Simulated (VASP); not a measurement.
# ZrO2: what each functional gives, and what it costs, part 4 of 5

Wanted: bands and gap of ZrO2 from one functional after another. The start is a cell from a database of measured crystal structures.

VASP 6.6.1, plane waves and PAW; the level of theory is named at each step.

So far, least gap on mesh and path (eV): step 2 (bands, level LDA, k 3×3×3) 3.58; step 3 (bands, level PBE, k 3×3×3) 3.70; step 4 (bands, level r2SCAN, k 3×3×3) 4.19; step 5 (bands, level TB-mBJ, k 3×3×3) 4.67; step 6 (bands, level AM05, k 3×3×3) 3.65.

### 7. Bands with LAK, k 3×3×3

This step: LAK; plane waves and PAW (Zr_sv, O) (VASP 6.6.1).

LAK is a meta-GGA built to open gaps without exact exchange.

Contents of INCAR:

```
SYSTEM = ZrO2
PREC = Accurate
ENCUT = 520
EDIFF = 1E-06
NELM = 100
ISMEAR = 0
SIGMA = 0.02
LREAL = .FALSE.
ALGO = Normal
METAGGA = LAK
LASPH = .TRUE.
NBANDS = 76
LORBIT = 11
LWAVE = .FALSE.
LCHARG = .FALSE.
KPAR = 2
NCORE = 4
```

Contents of POSCAR:

```
ZrO2
1.0
    5.1462000000      0.0000000000      0.0000000000
    0.0000000000      5.2082000000      0.0000000000
   -0.8543355407      0.0000000000      5.2463940982
Zr O
4 8
Direct
    0.2754000000      0.0395000000      0.2083000000
    0.7246000000      0.5395000000      0.2917000000
    0.7246000000      0.9605000000      0.7917000000
    0.2754000000      0.4605000000      0.7083000000
    0.0700000000      0.3317000000      0.3447000000
    0.9300000000      0.8317000000      0.1553000000
    0.9300000000      0.6683000000      0.6553000000
    0.0700000000      0.1683000000      0.8447000000
    0.4496000000      0.7569000000      0.4792000000
    0.5504000000      0.2569000000      0.0208000000
    0.5504000000      0.2431000000      0.5208000000
    0.4496000000      0.7431000000      0.9792000000
```

Contents of KPOINTS:

```
Automatic mesh
0
Gamma
3 3 3
0 0 0
```

Contents of KPOINTS_OPT:

```
Line mode
12
Line-mode
Reciprocal
  0.00000000   0.00000000   0.00000000 GAMMA
  0.00000000   0.00000000   0.50000000 Y

  0.00000000   0.00000000   0.50000000 Y
 -0.43339257   0.00000000   0.57194875 H

 -0.43339257   0.00000000   0.57194875 H
 -0.50000000   0.00000000   0.50000000 C

 -0.50000000   0.00000000   0.50000000 C
 -0.50000000   0.50000000   0.50000000 E

 -0.50000000   0.50000000   0.50000000 E
 -0.56660743   0.50000000   0.42805125 M1

 -0.56660743   0.50000000   0.42805125 M1
 -0.50000000   0.50000000   0.00000000 A

 -0.50000000   0.50000000   0.00000000 A
 -0.50000000   0.00000000   0.00000000 X

 -0.50000000   0.00000000   0.00000000 X
 -0.56660743   0.00000000   0.42805125 H1

 -0.43339257   0.50000000   0.57194875 M
  0.00000000   0.50000000   0.50000000 D

  0.00000000   0.50000000   0.50000000 D
  0.00000000   0.50000000   0.00000000 Z

  0.00000000   0.00000000   0.50000000 Y
  0.00000000   0.50000000   0.50000000 D
```

The projector-augmented-wave data sets are Zr_sv and O (PBE family, release 64).

Started as:

```bash
> mpirun -np 8 vasp_std
```

Log:

```text
[... set-up lines as in an earlier step ...]
 entering main loop
       N       E                     dE             d eps       ncg     rms          rms(c)
DAV:   1     0.916341805020E+03    0.91634E+03   -0.51759E+04  1520   0.129E+03
DAV:   2    -0.321355766553E+02   -0.94848E+03   -0.89006E+03  1680   0.390E+02
DAV:   3    -0.112499836490E+03   -0.80364E+02   -0.79049E+02  2288   0.982E+01
DAV:   4    -0.120747810872E+03   -0.82480E+01   -0.80765E+01  2528   0.227E+01
[...]
DAV:  14    -0.203170884357E+02    0.26791E-03   -0.42383E-04  1688   0.862E-02    0.495E-02
DAV:  15    -0.203170620850E+02    0.26351E-04   -0.62441E-05  1856   0.356E-02    0.285E-03
DAV:  16    -0.203170627544E+02   -0.66943E-06   -0.16646E-06  1200   0.563E-03
   1 F= -.20317063E+02 E0= -.20317063E+02  d E =-.154771E-58
 Start KPOINTS_OPT (optional k-point list driver)
k-point batch [1-10\132]
       N       E                     dE             ncg
DAV:   1     0.137417207839E+04   -0.48999E+04     1520
DAV:   2    -0.810047969436E+04   -0.94747E+04     1704
DAV:   3    -0.876649037874E+04   -0.66601E+03     1996
DAV:   4    -0.881982051890E+04   -0.53330E+02     2336
DAV:   5    -0.882214905720E+04   -0.23285E+01     1880
DAV:   6    -0.882216758593E+04   -0.18529E-01     2232
DAV:   7    -0.882216804211E+04   -0.45618E-03     1928
DAV:   8    -0.882216804645E+04   -0.43374E-05     1736
DAV:   9    -0.882216804658E+04   -0.13053E-06     1120
[...]
k-point batch [131-132\132]
       N       E                     dE             ncg
DAV:   1     0.163131246503E+05   -0.45490E+04      304
DAV:   2     0.144074399202E+05   -0.19057E+04      356
DAV:   3     0.142716814286E+05   -0.13576E+03      396
DAV:   4     0.142626274904E+05   -0.90539E+01      456
DAV:   5     0.142622896677E+05   -0.33782E+00      384
DAV:   6     0.142622870548E+05   -0.26129E-02      408
DAV:   7     0.142622869591E+05   -0.95667E-04      400
DAV:   8     0.142622869584E+05   -0.72229E-06      320
```

The job ended after 5.3 min (8 MPI ranks of AMD EPYC 9R14 (Zen 4), shared host; peak memory 1.6 GiB).

Parts of OUTCAR (step 7):

```text
  Total        6.9993344      6.6516273      7.1130101      0.0000000      0.0000000      0.3643089
  in kB       79.7502589     75.7884921     81.0454774      0.0000000      0.0000000      4.1509268
  external PRESSURE =      78.8614095 kB  Pullay stress =       0.0000000 kB

 POSITION                                       TOTAL-FORCE (eV/Angst)
 -----------------------------------------------------------------------------------
      1.23931      0.20572      1.09282         0.100458     -0.014754      0.214436
      3.47973      2.80982      1.53037        -0.100458     -0.014754     -0.214436
      3.05256      5.00248      4.15357        -0.100458      0.014754     -0.214436
      0.81214      2.39838      3.71602         0.100458      0.014754      0.214436
      0.06574      1.72756      1.80843        -0.113228      0.050617     -0.075043
      4.65329      4.33166      0.81477         0.113228      0.050617      0.075043
      4.22612      3.48064      3.43796         0.113228     -0.050617      0.075043
     -0.36142      0.87654      4.43163        -0.113228     -0.050617     -0.075043
      1.90433      3.94209      2.51407        -0.085432      0.043545     -0.034078
      2.81470      1.33799      0.10912         0.085432      0.043545      0.034078
      2.38753      1.26611      2.73232         0.085432     -0.043545      0.034078
      1.47717      3.87021      5.13727        -0.085432     -0.043545     -0.034078
 -----------------------------------------------------------------------------------
    total drift:                                0.000000     -0.000000     -0.000000

  FREE ENERGIE OF THE ION-ELECTRON SYSTEM (eV)
  ---------------------------------------------------
  free  energy   TOTEN  =       -20.3170627544 eV

  energy  without entropy=      -20.3170627544  energy(sigma->0) =      -20.31706275

[... 2 parts as in an earlier step ...]

[... 1 further part left out ...]
[key lines of the parts left out:]
E-fermi :   5.9862
```

At this level the cell is under a pressure of 7.9 GPa, so at these settings it is away from equilibrium.

Electronic bands along the path, in eV, zero at the valence-band top; v1 is the highest filled band, c1 the lowest empty one:

```
          point     v4     v3     v2     v1    c1    c2    c3    c4
              Γ  -0.62  -0.51  -0.22   0.00  4.62  5.02  5.27  5.57
0.45 of the way  -0.64  -0.56  -0.36  -0.19  4.67  5.03  5.06  5.48
              Y  -0.75  -0.75  -0.45  -0.45  4.85  4.85  5.17  5.17
0.45 of the way  -0.82  -0.70  -0.48  -0.37  4.61  4.79  5.22  5.31
              H  -0.98  -0.72  -0.60  -0.32  4.42  4.59  5.46  5.55
0.45 of the way  -0.97  -0.80  -0.55  -0.38  4.45  4.55  5.49  5.54
              C  -0.91  -0.91  -0.47  -0.47  4.50  4.50  5.53  5.53
0.45 of the way  -0.78  -0.78  -0.60  -0.60  4.56  4.56  5.44  5.44
              E  -1.01  -1.01  -0.70  -0.70  4.74  4.74  5.28  5.28
0.45 of the way  -1.01  -1.01  -0.69  -0.69  4.74  4.74  5.29  5.29
             M1  -1.00  -1.00  -0.68  -0.68  4.75  4.75  5.30  5.30
0.45 of the way  -1.01  -1.01  -0.67  -0.67  4.86  4.86  5.27  5.27
              A  -0.91  -0.91  -0.56  -0.56  4.94  4.94  5.25  5.25
0.45 of the way  -0.92  -0.65  -0.62  -0.38  4.64  4.84  5.31  5.52
              X  -0.69  -0.56  -0.44  -0.07  4.32  5.20  5.25  5.42
0.45 of the way  -0.83  -0.77  -0.48  -0.05  4.33  4.98  5.29  5.46
             H1  -0.98  -0.72  -0.60  -0.32  4.42  4.59  5.46  5.55
      jump to M  -1.00  -1.00  -0.68  -0.68  4.75  4.75  5.30  5.30
0.45 of the way  -0.95  -0.95  -0.63  -0.63  4.79  4.79  5.36  5.36
              D  -0.90  -0.90  -0.65  -0.65  4.99  4.99  5.12  5.12
0.45 of the way  -0.81  -0.81  -0.54  -0.54  5.07  5.07  5.28  5.28
              Z  -0.81  -0.81  -0.43  -0.43  5.18  5.18  5.51  5.51
      jump to Y  -0.75  -0.75  -0.45  -0.45  4.85  4.85  5.17  5.17
0.55 of the way  -0.76  -0.76  -0.60  -0.60  4.89  4.89  5.27  5.27
              D  -0.90  -0.90  -0.65  -0.65  4.99  4.99  5.12  5.12
```

Of the projections kept (Zr, O), the largest for each band there; the rest of the weight can lie on other orbitals:

```
point      v4      v3      v2      v1       c1       c2       c3       c4
    Γ  O 0.93  O 0.95  O 0.96  O 1.00  Zr 0.96  Zr 0.99  Zr 0.89  Zr 0.93
    Y  O 0.93  O 0.93  O 0.96  O 0.96  Zr 0.86  Zr 0.86  Zr 0.95  Zr 0.95
    H  O 0.91  O 0.96  O 0.93  O 0.97  Zr 0.90  Zr 0.91  Zr 0.86  Zr 0.86
    C  O 0.94  O 0.94  O 0.95  O 0.95  Zr 0.91  Zr 0.91  Zr 0.85  Zr 0.85
    E  O 0.89  O 0.89  O 0.94  O 0.94  Zr 0.87  Zr 0.87  Zr 0.93  Zr 0.93
   M1  O 0.90  O 0.90  O 0.94  O 0.94  Zr 0.87  Zr 0.87  Zr 0.93  Zr 0.93
```

The gap is 4.32 eV, indirect, from Γ to X. Against LDA that is +0.74 eV; this run took 3.2 times the core time.

### 8. Starting orbitals for the hybrid

This step: PBE; plane waves and PAW (Zr_sv, O) (VASP 6.6.1).

A hybrid converges badly from random orbitals, so a cheap semilocal run writes a WAVECAR on the same mesh first.

Contents of INCAR:

```
SYSTEM = ZrO2
PREC = Accurate
ENCUT = 520
EDIFF = 1E-05
NELM = 100
ISMEAR = 0
SIGMA = 0.02
LREAL = .FALSE.
ALGO = Normal
GGA = PE
NBANDS = 60
LASPH = .TRUE.
LORBIT = 11
LWAVE = .TRUE.
LCHARG = .FALSE.
KPAR = 2
NCORE = 4
```

POSCAR is that of step 7.

KPOINTS is that of step 7.

Started as:

```bash
> mpirun -np 8 vasp_std
```

Log:

```text
[... set-up lines as in an earlier step ...]
 entering main loop
       N       E                     dE             d eps       ncg     rms          rms(c)
DAV:   1     0.941585786691E+03    0.94159E+03   -0.54067E+04  1200   0.163E+03
DAV:   2    -0.575172645658E+02   -0.99910E+03   -0.96037E+03  1468   0.459E+02
DAV:   3    -0.133235478249E+03   -0.75718E+02   -0.75337E+02  1600   0.121E+02
DAV:   4    -0.138665725873E+03   -0.54302E+01   -0.54248E+01  1928   0.254E+01
DAV:   5    -0.138909765023E+03   -0.24404E+00   -0.24402E+00  1544   0.417E+00    0.527E+01
DAV:   6    -0.114904039053E+03    0.24006E+02   -0.12490E+02  1548   0.504E+01    0.219E+01
DAV:   7    -0.115071591571E+03   -0.16755E+00   -0.87154E+00  1664   0.119E+01    0.131E+01
DAV:   8    -0.115052771347E+03    0.18820E-01   -0.92646E-01  1440   0.486E+00    0.129E+00
DAV:   9    -0.115040593805E+03    0.12178E-01   -0.20841E-01  1504   0.177E+00    0.823E-01
DAV:  10    -0.115042930172E+03   -0.23364E-02   -0.31417E-02  1432   0.973E-01    0.417E-01
DAV:  11    -0.115043710399E+03   -0.78023E-03   -0.35708E-03  1552   0.305E-01    0.769E-02
DAV:  12    -0.115043763306E+03   -0.52907E-04   -0.84092E-04  1360   0.133E-01    0.806E-02
DAV:  13    -0.115043753893E+03    0.94131E-05   -0.37823E-04  1400   0.931E-02    0.419E-02
DAV:  14    -0.115043748853E+03    0.50405E-05   -0.39031E-05  1144   0.334E-02
   1 F= -.11504375E+03 E0= -.11504375E+03  d E =-.122439E-23
 writing wavefunctions
```

Elapsed: 14 s, on 8 MPI ranks; peak memory 1.1 GiB.

OUTCAR, selected parts (step 8):

```text
   k-points           NKPTS =     10   k-points in BZ     NKDIM =     10   number of bands    NBANDS=     60

   NELECT =      96.0000    total number of electrons

 E-fermi :   6.0250

 k-point     1 :       0.0000    0.0000    0.0000
  band No.  band energies     occupation
    ...
     44       5.0860      2.00000
     45       5.3003      2.00000
     46       5.4107      2.00000
     47       5.7018      2.00000
     48       5.8875      2.00000
     49       9.9406      0.00000
     50      10.2814      0.00000
     51      10.5832      0.00000
     52      10.8586      0.00000
     53      10.9106      0.00000
    ...

  Total        5.0761799      4.9133424      4.7780783      0.0000000      0.0000000      0.0032255
  in kB       57.8378791     55.9825124     54.4413169      0.0000000      0.0000000      0.0367513
  external PRESSURE =      56.0872361 kB  Pullay stress =       0.0000000 kB

 POSITION                                       TOTAL-FORCE (eV/Angst)
 -----------------------------------------------------------------------------------
      1.23931      0.20572      1.09282         0.196961      0.080000      0.153376
      3.47973      2.80982      1.53037        -0.196961      0.080000     -0.153376
      3.05256      5.00248      4.15357        -0.196961     -0.080000     -0.153376
      0.81214      2.39838      3.71602         0.196961     -0.080000      0.153376
      0.06574      1.72756      1.80843        -0.114289      0.061380     -0.048021
      4.65329      4.33166      0.81477         0.114289      0.061380      0.048021
      4.22612      3.48064      3.43796         0.114289     -0.061380      0.048021
     -0.36142      0.87654      4.43163        -0.114289     -0.061380     -0.048021
      1.90433      3.94209      2.51407        -0.070902      0.039370     -0.020710
      2.81470      1.33799      0.10912         0.070902      0.039370      0.020710
      2.38753      1.26611      2.73232         0.070902     -0.039370      0.020710
      1.47717      3.87021      5.13727        -0.070902     -0.039370     -0.020710
 -----------------------------------------------------------------------------------
    total drift:                                0.000000     -0.000000     -0.000000

  FREE ENERGIE OF THE ION-ELECTRON SYSTEM (eV)
  ---------------------------------------------------
  free  energy   TOTEN  =      -115.0437488525 eV

  energy  without entropy=     -115.0437488525  energy(sigma->0) =     -115.04374885

[... 8 parts as in an earlier step ...]

[... 8 further parts left out ...]
```

The gap is read on the k-mesh alone, so it is an upper bound where the band edges lie off the mesh.

A gap read on the k-mesh alone can miss the band edges.

This step gave:

```yaml
electronic_steps: 14
bands: 60
free_energy_toten: -115.0437 eV
fermi_energy: 6.025 eV
pressure: 5.609 GPa
conduction_bottom_at_k: 0.3333, 0, 0.3333
least_direct_gap_at_k: 0.3333, 0, 0
gap_on_the_k_mesh: 3.812 eV
least_direct_gap_on_the_k_mesh: 3.898 eV
```

Force by atom:

```
atom  x (eV/Å)  y (eV/Å)  z (eV/Å)   size
 Zr1     0.197     0.080     0.153  0.262
 Zr2    -0.197     0.080    -0.153  0.262
 Zr3    -0.197    -0.080    -0.153  0.262
 Zr4     0.197    -0.080     0.153  0.262
  O5    -0.114     0.061    -0.048  0.138
  O6     0.114     0.061     0.048  0.138
  O7     0.114    -0.061     0.048  0.138
  O8    -0.114    -0.061    -0.048  0.138
  O9    -0.071     0.039    -0.021  0.084
 O10     0.071     0.039     0.021  0.084
 O11     0.071    -0.039     0.021  0.084
 O12    -0.071    -0.039    -0.021  0.084
```

### 9. Bands with HSE06, k 3×3×3

This step: HSE06; plane waves and PAW (Zr_sv, O) (VASP 6.6.1).

HSE06 mixes in a quarter of exact exchange at short range, at far higher cost; in semiconductors this cures much of the gap error, while metals seldom gain.

Contents of INCAR:

```
SYSTEM = ZrO2
PREC = Accurate
ENCUT = 520
EDIFF = 1E-06
NELM = 100
ISMEAR = 0
SIGMA = 0.02
LREAL = .FALSE.
ALGO = Normal
LHFCALC = .TRUE.
AEXX = 0.25
GGA = PE
HFSCREEN = 0.2
LASPH = .TRUE.
NBANDS = 60
PRECFOCK = Fast
LORBIT = 11
LWAVE = .FALSE.
LCHARG = .FALSE.
KPAR = 2
```

POSCAR is that of step 8.

KPOINTS is that of step 8.

Changes to KPOINTS_OPT since step 7:

```diff
@@ -1,3 +1,3 @@
 Line mode
-12
+6
 Line-mode
```

The run starts from files that an earlier step left in the folder.

Started as:

```bash
> mpirun -np 8 vasp_std
```

Log:

```text
[banner, memory and clock lines left out]
running    8 mpi-ranks, on    1 nodes
[...]
|                                                                             |
|           W    W    AA    RRRRR   N    N  II  N    N   GGGG   !!!           |
|           W    W   A  A   R    R  NN   N  II  NN   N  G    G  !!!           |
|           W    W  A    A  R    R  N N  N  II  N N  N  G       !!!           |
|           W WW W  AAAAAA  RRRRR   N  N N  II  N  N N  G  GGG   !            |
|           WW  WW  A    A  R   R   N   NN  II  N   NN  G    G                |
|           W    W  A    A  R    R  N    N  II  N    N   GGGG   !!!           |
|                                                                             |
|     For optimal performance we recommend to set                             |
|       NCORE = 2 up to number-of-cores-per-socket                            |
|     NCORE specifies how many cores store one orbital (NPAR=cpu/NCORE).      |
|     This setting can greatly improve the performance of VASP for DFT.       |
|     The default, NCORE=1 might be grossly inefficient on modern             |
|     multi-core architectures or massively parallel machines. Do your        |
|     Unfortunately you need to use the default for GW and RPA                |
|     calculations (for HF NCORE is supported but not extensively tested      |
|     yet).                                                                   |
|                                                                             |

 LDA part: xc-table for (Slater+PW92), standard interpolation
 found WAVECAR, reading the header
 POSCAR, INCAR and KPOINTS ok, starting setup
[...]
reading WAVECAR
 the WAVECAR file was read successfully
 initial charge from wavefunction
 entering main loop
       N       E                     dE             d eps       ncg     rms          rms(c)
DAV:   1    -0.139343097317E+03   -0.13934E+03   -0.32459E+00  1312   0.970E+00    0.546E+00
DAV:   2    -0.139299123999E+03    0.43973E-01   -0.22213E-01  1328   0.286E+00    0.343E+00
DAV:   3    -0.139273835679E+03    0.25288E-01   -0.87221E-02  1364   0.151E+00    0.168E+00
DAV:   4    -0.139272068788E+03    0.17669E-02   -0.13352E-02  1640   0.487E-01    0.863E-01
[...]
DAV:   8    -0.139270163889E+03    0.17580E-04   -0.37174E-05  1420   0.293E-02    0.661E-02
DAV:   9    -0.139270161927E+03    0.19620E-05   -0.74586E-06  1324   0.142E-02    0.369E-02
DAV:  10    -0.139270162533E+03   -0.60590E-06   -0.21182E-06   896   0.879E-03
   1 F= -.13927016E+03 E0= -.13927016E+03  d E =-.519510E-39
 Start KPOINTS_OPT (optional k-point list driver)
k-point batch [1-10\66]
       N       E                     dE             ncg
DAV:   1     0.178570865443E+04   -0.10517E+05     1200
DAV:   2    -0.856390570427E+04   -0.10350E+05     1304
DAV:   3    -0.983629517507E+04   -0.12724E+04     1664
DAV:   4    -0.996933319990E+04   -0.13304E+03     1864
[...]
DAV:   8    -0.997637396693E+04   -0.16128E-03     1708
DAV:   9    -0.997637397085E+04   -0.39216E-05      984
DAV:  10    -0.997637397111E+04   -0.25876E-06      856
[...]
k-point batch [61-66\66]
       N       E                     dE             ncg
DAV:   1     0.903951137319E+04   -0.11761E+05      720
DAV:   2     0.276114279198E+04   -0.62784E+04      792
DAV:   3     0.198956143655E+04   -0.77158E+03      984
DAV:   4     0.191361508427E+04   -0.75946E+02     1088
DAV:   5     0.190964830035E+04   -0.39668E+01      996
DAV:   6     0.190953765338E+04   -0.11065E+00     1076
DAV:   7     0.190953435227E+04   -0.33011E-02     1024
```

The job ended after 1.5 h (8 MPI ranks).

The run was cut off at its time limit.

More ranks or a longer limit would be the way on.

[end of part 4 of 5]

[Lines on the potential files, build, host, timing and source positions are cut from VASP's logs without a mark.]

[Logs are printed without paths, hosts, clocks, repeated set-up lines and the standing remarks that a program may print on its own settings, such as how far it seeks lower states.]

[Hosts, paths, dates, database ids (printed as entryN), source tags and the programs' standing remarks are cut or masked in the printed files.]

[A measured line is paired with the nearest computed mode of its activity, which favours agreement.]

[In band tables of VASP the shares of atoms and orbitals are scaled to a sum of 1 inside the atoms' spheres.]
